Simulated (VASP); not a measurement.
# BaFeO3 (Pm-3m) in VASP: a series of runs

Runs on BaFeO3. Level: PBEsol. Tasks: relaxation of cell and atoms, single point.

All numbers are computed with VASP 6.6.1; they aren't measurements. Logs are shortened: lines on timing, memory, paths and dates and some standing lists are left out, and cuts for length are marked.

## (1) The cell of the first run

The structure is cubic, space group Pm-3m (No. 221). Conventional cell: a = 3.885 Å, b = 3.885 Å, c = 3.885 Å, α = 90.00°, β = 90.00°, γ = 90.00°. Ba (site symmetry m-3m) has 12 O at 2.75 Å and 8 Fe at 3.36 Å within 3.6 Å. Within 2.6 Å of Fe (site symmetry m-3m) lie 6 O at 1.94 Å. Within 2.6 Å of O (site symmetry 4/mmm) lie 2 Fe at 1.94 Å.

## (2) Relaxation of cell and atoms, PBEsol, collinear spin, ferromagnetic start

Contents of INCAR:

```
ALGO = Normal
EDIFF = 1E-7
EDIFFG = -0.005
ENCUT = 600
GGA = PS
GGA_COMPAT = F
IBRION = 2
ISIF = 3
ISMEAR = 0
ISPIN = 2
LASPH = T
LCHARG = F
LMAXMIX = 4
LORBIT = 11
LREAL = F
LWAVE = F
MAGMOM = 0 2.92 0.19 0.19 0.19
NELM = 200
NELMIN = 4
NSW = 100
PREC = Accurate
SIGMA = 0.1
```

Contents of KPOINTS:

```
k-points
0
Gamma
  10 10 10
```

Contents of POSCAR:

```
BaFeO3
1.0
    3.8846583000      0.0000000000      0.0000000000
    0.0000000000      3.8846583000      0.0000000000
    0.0000000000      0.0000000000      3.8846583000
Ba Fe O
1 1 3
Direct
    0.0000000000      0.0000000000      0.0000000000
    0.5000000000      0.5000000000      0.5000000000
    0.5000000000      0.5000000000      0.0000000000
    0.0000000000      0.5000000000      0.5000000000
    0.5000000000      0.0000000000      0.5000000000
```

Potentials or basis: VASP PAW PBE potentials, release 64 (Ba_sv, Fe_sv, O).

Started as:

```sh
> cat potpaw_PBE.64/Ba_sv/POTCAR potpaw_PBE.64/Fe_sv/POTCAR potpaw_PBE.64/O/POTCAR > POTCAR
> mpirun -np 1 vasp_std > vasp.out
```

OUTCAR:

```text
EDIFF = 1E-7
   EDIFFG = -0.005
   ENCUT = 600
   GGA = PS
   IBRION = 2
   ISIF = 3
   ISMEAR = 0
   ISPIN = 2
   LASPH = T
   LORBIT = 11
   LREAL = F
   NELM = 200
   NELMIN = 4
   NSW = 100
   PREC = Accurate

 ion  position               nearest neighbor table
   1  0.000  0.000  0.000-   3 2.75   4 2.75   5 2.75   4 2.75   5 2.75   3 2.75   4 2.75   4 2.75
                             3 2.75   5 2.75   5 2.75   3 2.75   2 3.36   2 3.36   2 3.36   2 3.36
   2  0.500  0.500  0.500-   3 1.94   4 1.94   5 1.94   3 1.94   5 1.94   4 1.94   1 3.36   1 3.36
                             1 3.36   1 3.36   1 3.36   1 3.36   1 3.36   1 3.36
   3  0.500  0.500  0.000-   2 1.94   2 1.94   1 2.75   1 2.75   1 2.75   1 2.75
   4  0.000  0.500  0.500-   2 1.94   2 1.94   1 2.75   1 2.75   1 2.75   1 2.75
   5  0.500  0.000  0.500-   2 1.94   2 1.94   1 2.75   1 2.75   1 2.75   1 2.75

  LATTYP: Found a simple cubic cell.
 ALAT       =     3.8846583000

  Lattice vectors:

 A1 = (   3.8846583000,   0.0000000000,   0.0000000000)
 A2 = (   0.0000000000,   3.8846583000,   0.0000000000)
 A3 = (   0.0000000000,   0.0000000000,   3.8846583000)

Analysis of symmetry for initial positions (statically):
=====================================================================
 Subroutine PRICEL returns:
 Original cell was already a primitive cell.

 Routine SETGRP: Setting up the symmetry group for a
 simple cubic supercell.

 Subroutine GETGRP returns: Found 48 space group operations
 (whereof 48 operations were pure point group operations)
 out of a pool of 48 trial point group operations.

The static configuration has the point symmetry O_h .

Analysis of symmetry for dynamics (positions and initial velocities):
=====================================================================
 Subroutine PRICEL returns:
 Original cell was already a primitive cell.

 Routine SETGRP: Setting up the symmetry group for a
 simple cubic supercell.

 Subroutine GETGRP returns: Found 48 space group operations
 (whereof 48 operations were pure point group operations)
 out of a pool of 48 trial point group operations.

The dynamic configuration has the point symmetry O_h .

Analysis of structural, dynamic, and magnetic symmetry:
=====================================================================
 Subroutine PRICEL returns:
 Original cell was already a primitive cell.

 Routine SETGRP: Setting up the symmetry group for a
 simple cubic supercell.

 Subroutine GETGRP returns: Found 48 space group operations
 (whereof 48 operations were pure point group operations)
 out of a pool of 48 trial point group operations.

The overall configuration has the point symmetry O_h .

 Subroutine INISYM returns: Found 48 space group operations
 (whereof 48 operations are pure point group operations),
 and found     1 'primitive' translations

----------------------------------------------------------------------------------------

                                     Primitive cell

  volume of cell :      58.6217

  direct lattice vectors                    reciprocal lattice vectors
     3.884658300  0.000000000  0.000000000     0.257422899  0.000000000  0.000000000
     0.000000000  3.884658300  0.000000000     0.000000000  0.257422899  0.000000000
     0.000000000  0.000000000  3.884658300     0.000000000  0.000000000  0.257422899

  length of vectors
     3.884658300  3.884658300  3.884658300     0.257422899  0.257422899  0.257422899

  position of ions in fractional coordinates (direct lattice)
     0.000000000  0.000000000  0.000000000
     0.500000000  0.500000000  0.500000000
     0.500000000  0.500000000  0.000000000
     0.000000000  0.500000000  0.500000000
     0.500000000  0.000000000  0.500000000

  ion indices of the primitive-cell ions
   primitive index   ion index
                 1           1
                 2           2
                 3           3
                 4           4
                 5           5

----------------------------------------------------------------------------------------

 KPOINTS: k-points

Automatic generation of k-mesh.
 Grid dimensions read from file:
 generate k-points for:   10   10   10

 Generating k-lattice:

  Cartesian coordinates                     Fractional coordinates (reciprocal lattice)
     0.025742290  0.000000000  0.000000000     0.100000000  0.000000000  0.000000000
     0.000000000  0.025742290  0.000000000     0.000000000  0.100000000  0.000000000
     0.000000000  0.000000000  0.025742290     0.000000000  0.000000000  0.100000000

  Length of vectors
     0.025742290  0.025742290  0.025742290

  Shift w.r.t. Gamma in fractional coordinates (k-lattice)
     0.000000000  0.000000000  0.000000000

 Subroutine IBZKPT returns following result:
 ===========================================

 Found     56 irreducible k-points:

 Following reciprocal coordinates:
            Coordinates               Weight
  0.000000  0.000000  0.000000      1.000000
  0.100000  0.000000  0.000000      6.000000
  0.200000  0.000000  0.000000      6.000000
  0.300000  0.000000  0.000000      6.000000
  0.400000  0.000000  0.000000      6.000000
  0.500000  0.000000  0.000000      3.000000
[... 16 lines left out ...]
  0.200000  0.100000  0.100000     24.000000
  0.300000  0.100000  0.100000     24.000000
 [... further k-points ...]
   k-points           NKPTS =     56   k-points in BZ     NKDIM =     56   number of bands    NBANDS=     28
   number of dos      NEDOS =    301   number of ions     NIONS =      5
   total plane-waves  NPLWV =  32768
   dimension x,y,z NGX =    32 NGY =   32 NGZ =   32
   dimension x,y,z NGXF=    64 NGYF=   64 NGZF=   64
   ions per type =               1   1   3
   NGX,Y,Z   is equivalent  to a cutoff of  13.69, 13.69, 13.69 a.u.
   NGXF,Y,Z  is equivalent  to a cutoff of  27.39, 27.39, 27.39 a.u.
 SYSTEM =  unknown system
   PREC   = accura    normal or accurate (medium, high low for compatibility)
   ISTART =      0    job   : 0-new  1-cont  2-samecut
   ICHARG =      2    charge: 1-file 2-atom 10-const
   ISPIN  =      2    spin polarized calculation?
   LNONCOLLINEAR =      F non collinear calculations
   LSORBIT =      F    spin-orbit coupling
   LASPH  =      T    aspherical Exc in radial PAW
   ENCUT  =  600.0 eV  44.10 Ry    6.64 a.u.   7.76  7.76  7.76*2*pi/ulx,y,z
   NELM   =    200;   NELMIN=  4; NELMDL= -5     # of ELM steps
   EDIFF  = 0.1E-06   stopping-criterion for ELM
   LREAL  =      F    real-space projection
   EDIFFG = -.5E-02   stopping-criterion for IOM
   NSW    =    100    number of steps for IOM
   IBRION =      2    ionic relax: 0-MD 1-quasi-New 2-CG
   NFREE  =      1    steps in history (QN), initial steepest desc. (CG)
   ISIF   =      3    stress and relaxation
   ISYM   =      2    0-nonsym 1-usesym 2-fastsym
   POTIM  = 0.5000    time-step for ionic-motion
   TEBEG  =    0.0;   TEEND  =   0.0 temperature during run
   PSTRESS=    0.0 pullay stress
   NELECT =      44.0000    total number of electrons
   NUPDOWN=      -1.0000    fix difference up-down
   EMIN   =  10.00;   EMAX   =-10.00  energy-range for DOS
   EFERMI =   0.00;   METHOD = LEGACY
   ISMEAR =     0;   SIGMA  =   0.10  broadening in eV -4-tet -1-fermi 0-gaus
   EFERMI_NEDOS =   21; number of points for ismear=-14 and -15
   IALGO  =     38    algorithm
   IMIX   =      4    mixing-type and parameters
     AMIX     =   0.40;   BMIX     =  1.00
     AMIX_MAG =   1.60;   BMIX_MAG =  1.00
  volume/ion in A,a.u.               =      11.72        79.12
  Fermi-wavevector in a.u.,A,eV,Ry     =   1.487783  2.811502 30.116469  2.213498
  Thomas-Fermi vector in A             =   2.600900
   LORBIT       =     11    0 simple, 1 ext, 2 COOP (PROOUT), +10 PAW based schemes
   GGA     = PS    functional components
   LHFCALC =     F    Hartree Fock is set to
   AEXX    =    0.0000 exact exchange contribution
   IVDW    =     0    specifies the selected vdW correction
   LEPSILON=     F    determine dielectric tensor
   LRPA    =     F    only Hartree local field effects (RPA)
 conjugate gradient relaxation of ions
 spin polarized calculation
 Gauss-broadening in eV      SIGMA  =   0.10
  energy-cutoff  :      600.00
  volume of cell :       58.62
 maximum number of plane-waves:      1988
 NGX is ok and might be reduce to    32
   NGX = 15   NGY = 15   NGZ = 15

--------------------------------------- Ionic step        1  -------------------------------------------

 number of electron      43.9999944 magnetization       3.4802243

 Free energy of the ion-electron system (eV)
  ---------------------------------------------------
  ext. energy  EPLUGINS =         0.00000000
  ---------------------------------------------------
  free energy    TOTEN  =       -36.72682327 eV

  energy without entropy =      -36.72480528  energy(sigma->0) =      -36.72581428

------------------------ aborting loop because EDIFF is reached ----------------------------------------

  FORCE on cell =-STRESS in cart. coord.  units (eV):
  Direction    XX          YY          ZZ          XY          YZ          ZX
  --------------------------------------------------------------------------------------
  -------------------------------------------------------------------------------------
  Total        0.4688816      0.4688816      0.4688816     -0.0000000      0.0000000     -0.0000000
  in kB       12.8149033     12.8149033     12.8149033     -0.0000000      0.0000000     -0.0000000
  external PRESSURE =      12.8149033 kB  Pullay stress =       0.0000000 kB
[... 63 lines left out ...]
  energy  without entropy=      -36.7249860309  energy(sigma->0) =      -36.72620336

--------------------------------------- Ionic step        3  -------------------------------------------

 number of electron      43.9999941 magnetization       3.4851069

 Free energy of the ion-electron system (eV)
  ---------------------------------------------------
  ext. energy  EPLUGINS =         0.00000000
  ---------------------------------------------------
  free energy    TOTEN  =       -36.72856316 eV

  energy without entropy =      -36.72633800  energy(sigma->0) =      -36.72745058

 E-fermi :   4.7924     XC(G=0): -11.9678

 val. band max:        4.7464088450   @ k =   0.3000   0.0000   0.0000
 cond. band min:       4.8907635745   @ k =   0.5000   0.2000   0.2000
 fundamental gap:      0.1443547295
 Fermi energy:         4.7923564227

 spin component 1

 k-point     1 :       0.0000    0.0000    0.0000
  band No.  band energies     occupation
      1     -84.9458      1.00000
      2     -51.0520      1.00000
      3     -51.0520      1.00000
      4     -51.0520      1.00000
      5     -20.2908      1.00000
      6     -13.3695      1.00000
[... 733 lines left out ...]
     27      11.3921      0.00000
     28      13.1383      0.00000

 [... further k-points ...]

 spin component 2

 k-point     1 :       0.0000    0.0000    0.0000
  band No.  band energies     occupation
      1     -81.5813      1.00000
      2     -47.7766      1.00000
      3     -47.7766      1.00000
      4     -47.7766      1.00000
      5     -20.2640      1.00000
      6     -13.0860      1.00000
[... 767 lines left out ...]
  FREE ENERGIE OF THE ION-ELECTRON SYSTEM (eV)
  ---------------------------------------------------
  free  energy   TOTEN  =       -36.7285631567 eV

  energy  without entropy=      -36.7263380031  energy(sigma->0) =      -36.72745058

 reached required accuracy - stopping structural energy minimisation

 total charge

# of ion       s       p       d       tot
------------------------------------------
    1        2.008   5.642   0.382   8.032
    2        2.149   6.049   5.294  13.492
    3        1.560   3.402   0.000   4.962
    4        1.560   3.402   0.000   4.962
    5        1.560   3.402   0.000   4.962
--------------------------------------------------
tot          8.838  21.896   5.676  36.410

 magnetization (x)

# of ion       s       p       d       tot
------------------------------------------
    1        0.002   0.013   0.008   0.023
    2        0.012   0.008   2.746   2.766
    3        0.010   0.146   0.000   0.156
    4        0.010   0.146   0.000   0.156
    5        0.010   0.146   0.000   0.156
--------------------------------------------------
tot          0.044   0.458   2.754   3.256
```

It took 3.2 min on 1 thread of Intel Xeon 6975P-C (Granite Rapids), shared host; peak memory 0.34 GiB.

What came out:

```yaml
Free_energy: -36.7286 eV
Relaxed_volume: 11.81 Å³/atom
Relaxed_cell: a = 3.894 Å, b = 3.894 Å, c = 3.894 Å, α = 90.00°, β = 90.00°, γ = 90.00°
Space_group_after_relaxing_to_0.1_Å: Pm-3m (No. 221)
Energy_gained_by_relaxing: 0.3 meV/atom
Ionic_steps: 3
Pressure_after_relaxing: 0.0 GPa
Net_moment: 3.49 μB per cell
Site_moments: Ba +0.02; Fe +2.77; O +0.16 μB
Valence_electrons_inside_the_program's_atomic_spheres: Ba 8.03; Fe 13.49; O 4.96
```

The path:
```csv
step,energy change (eV),largest force (eV/Å),pressure (GPa),volume (Å³)
1,0.0000,0.0000,1.28,58.62
2,-0.0006,0.0000,-0.99,59.42
3,-0.0017,0.0000,0.00,59.06
```

Final structure:
```cif
data_structure
_symmetry_space_group_name_H-M 'P 1'
_symmetry_Int_Tables_number 1
_cell_length_a 3.8943
_cell_length_b 3.8943
_cell_length_c 3.8943
_cell_angle_alpha 90.000
_cell_angle_beta 90.000
_cell_angle_gamma 90.000
_cell_volume 59.06
loop_
_atom_site_label
_atom_site_type_symbol
_atom_site_fract_x
_atom_site_fract_y
_atom_site_fract_z
_atom_site_occupancy
Ba1 Ba 0.00000 0.00000 0.00000 1
Fe1 Fe 0.50000 0.50000 0.50000 1
O1 O 0.50000 0.50000 0.00000 1
O2 O 0.00000 0.50000 0.50000 1
O3 O 0.50000 0.00000 0.50000 1
```

Levels at points of the mesh, in eV from the Fermi level:
Spin up:
```csv
k point,band 22,band 23,band 24,band 25,band 26,band 27
"(0.00, 0.00, 0.00)",-2.02,-0.93,-0.93,-0.93,4.57,4.57
"(0.50, 0.00, 0.00)",-1.79,-0.79,-0.79,0.35,6.75,7.48
"(0.50, 0.50, 0.00)",-1.25,-1.08,-0.96,2.51,7.76,7.98
"(0.50, 0.50, 0.50)",-0.53,-0.53,2.52,2.52,6.42,6.42
```
Spin down:
```
           k point  band 16  band 17  band 18  band 19  band 20  band 21  band 22  band 23  band 24  band 25
(0.00, 0.00, 0.00)    -1.63    -1.63    -0.62    -0.62    -0.62    -0.58    -0.58    -0.58     0.52     0.52
(0.50, 0.00, 0.00)    -2.58    -2.58    -2.56    -1.51    -1.51    -0.51     0.52     1.09     1.09     2.38
(0.50, 0.50, 0.00)    -3.54    -3.47    -1.27    -1.27    -0.54     0.97     0.97     1.12     1.29     4.22
(0.50, 0.50, 0.50)    -2.96    -2.96    -0.43    -0.43    -0.43     1.53     1.53     1.53     4.22     4.22
```

Caveat: the PAW data sets were made with another functional, which shifts forces and pressure a little; spin-orbit coupling is left out, which moves the levels of the heavy elements; a cell with one magnetic atom can't hold antiferromagnetic order, which such compounds often take; semilocal functionals often make such compounds metallic where correlation or magnetic order opens a gap, which also shifts bond lengths. Zero-point motion and thermal expansion aren't in these numbers.

## (3) Relaxation of cell and atoms, PBEsol, collinear spin, ferromagnetic start

This run uses another cell than the first one, of 12.99 Å³/atom.

Contents of INCAR:

```
PREC = Accurate
ENCUT = 600
EDIFF = 1E-7
ISMEAR = 0
SIGMA = 0.1
LREAL = F
LASPH = T
NELM = 200
ALGO = Normal
ISIF = 3
LWAVE = F
LCHARG = F
ISPIN = 2
MAGMOM = 0 3.15 0.16 0.16 0.16
LORBIT = 11
LMAXMIX = 4
GGA = PS
IBRION = 2
NSW = 100
EDIFFG = -0.05
GGA_COMPAT = F
NELMIN = 4
```

Contents of KPOINTS:

```
Automatic mesh
0
Gamma
  6 6 6
```

Changes to POSCAR since step 2:

```diff
@@ -2,5 +2,5 @@
 1.0
-    3.8846583000      0.0000000000      0.0000000000
-    0.0000000000      3.8846583000      0.0000000000
-    0.0000000000      0.0000000000      3.8846583000
+    4.0200000000      0.0000000000      0.0000000000
+    0.0000000000      4.0200000000      0.0000000000
+    0.0000000000      0.0000000000      4.0200000000
 Ba Fe O
```

Potentials or basis: VASP PAW PBE potentials, release 64 (Ba_sv, Fe_sv, O).

Started as:

```sh
> cat potpaw_PBE.64/Ba_sv/POTCAR potpaw_PBE.64/Fe_sv/POTCAR potpaw_PBE.64/O/POTCAR > POTCAR
> mpirun -np 1 vasp_std > vasp.out
```

Wall time 3.5 min (1 thread of Intel Xeon 6975P-C (Granite Rapids), shared host); peak memory 0.26 GiB.

Results (log left out):

```yaml
Free_energy: -36.7063 eV
Relaxed_volume: 11.88 Å³/atom
Relaxed_cell: a = 3.902 Å, b = 3.902 Å, c = 3.902 Å, α = 90.00°, β = 90.00°, γ = 90.00°
Space_group_after_relaxing_to_0.1_Å: Pm-3m (No. 221)
Energy_gained_by_relaxing: 42.2 meV/atom
Ionic_steps: 3
Pressure_after_relaxing: 0.0 GPa
Net_moment: 3.66 μB per cell
Site_moments: Ba +0.02; Fe +2.87; O +0.17 μB
Valence_electrons_inside_the_program's_atomic_spheres: Ba 8.03; Fe 13.48; O 4.96
```

The path:
```csv
step,energy change (eV),largest force (eV/Å),pressure (GPa),volume (Å³)
1,0.0000,0.0000,-11.63,64.96
2,-0.1456,0.0000,7.90,56.50
3,-0.2108,0.0000,0.02,59.39
```

Final structure:
```
Ba Fe O
1.0
     3.90163    0.00000    0.00000
     0.00000    3.90163    0.00000
     0.00000    0.00000    3.90163
Ba Fe O
1 1 3
Direct
  0.00000 0.00000 0.00000
  0.50000 0.50000 0.50000
  0.50000 0.50000 0.00000
  0.00000 0.50000 0.50000
  0.50000 0.00000 0.50000
```

Levels at points of the mesh, in eV from the Fermi level:
Spin up:
```csv
k point,band 22,band 23,band 24,band 25,band 26,band 27
"(0.00, 0.00, 0.00)",-2.06,-0.98,-0.98,-0.98,4.52,4.52
"(0.50, 0.00, 0.00)",-1.82,-0.87,-0.87,0.22,6.69,7.41
"(0.50, 0.50, 0.00)",-1.35,-1.22,-1.00,2.38,7.68,7.91
"(0.50, 0.50, 0.50)",-0.64,-0.64,2.39,2.39,6.35,6.35
```
Spin down:
| k point | band 17 | band 18 | band 19 | band 20 | band 21 | band 22 | band 23 | band 24 |
| --- | --- | --- | --- | --- | --- | --- | --- | --- |
| (0.00, 0.00, 0.00) | -1.64 | -0.63 | -0.63 | -0.63 | -0.60 | -0.60 | -0.60 | 0.48 |
| (0.50, 0.00, 0.00) | -2.59 | -2.57 | -1.51 | -1.51 | -0.54 | 0.49 | 1.05 | 1.05 |
| (0.50, 0.50, 0.00) | -3.47 | -1.29 | -1.29 | -0.54 | 0.94 | 0.94 | 1.09 | 1.25 |
| (0.50, 0.50, 0.50) | -2.98 | -0.44 | -0.44 | -0.44 | 1.49 | 1.49 | 1.49 | 4.18 |

Caveat: the PAW data sets were made with another functional, which shifts forces and pressure a little; spin-orbit coupling is left out, which moves the levels of the heavy elements; a cell with one magnetic atom can't hold antiferromagnetic order, which such compounds often take; semilocal functionals often make such compounds metallic where correlation or magnetic order opens a gap, which also shifts bond lengths. With open d or f shells a metallic result of PBEsol can be an artefact of self-interaction; +U or a hybrid may open a gap.

(Continued in part 2 of 2.)
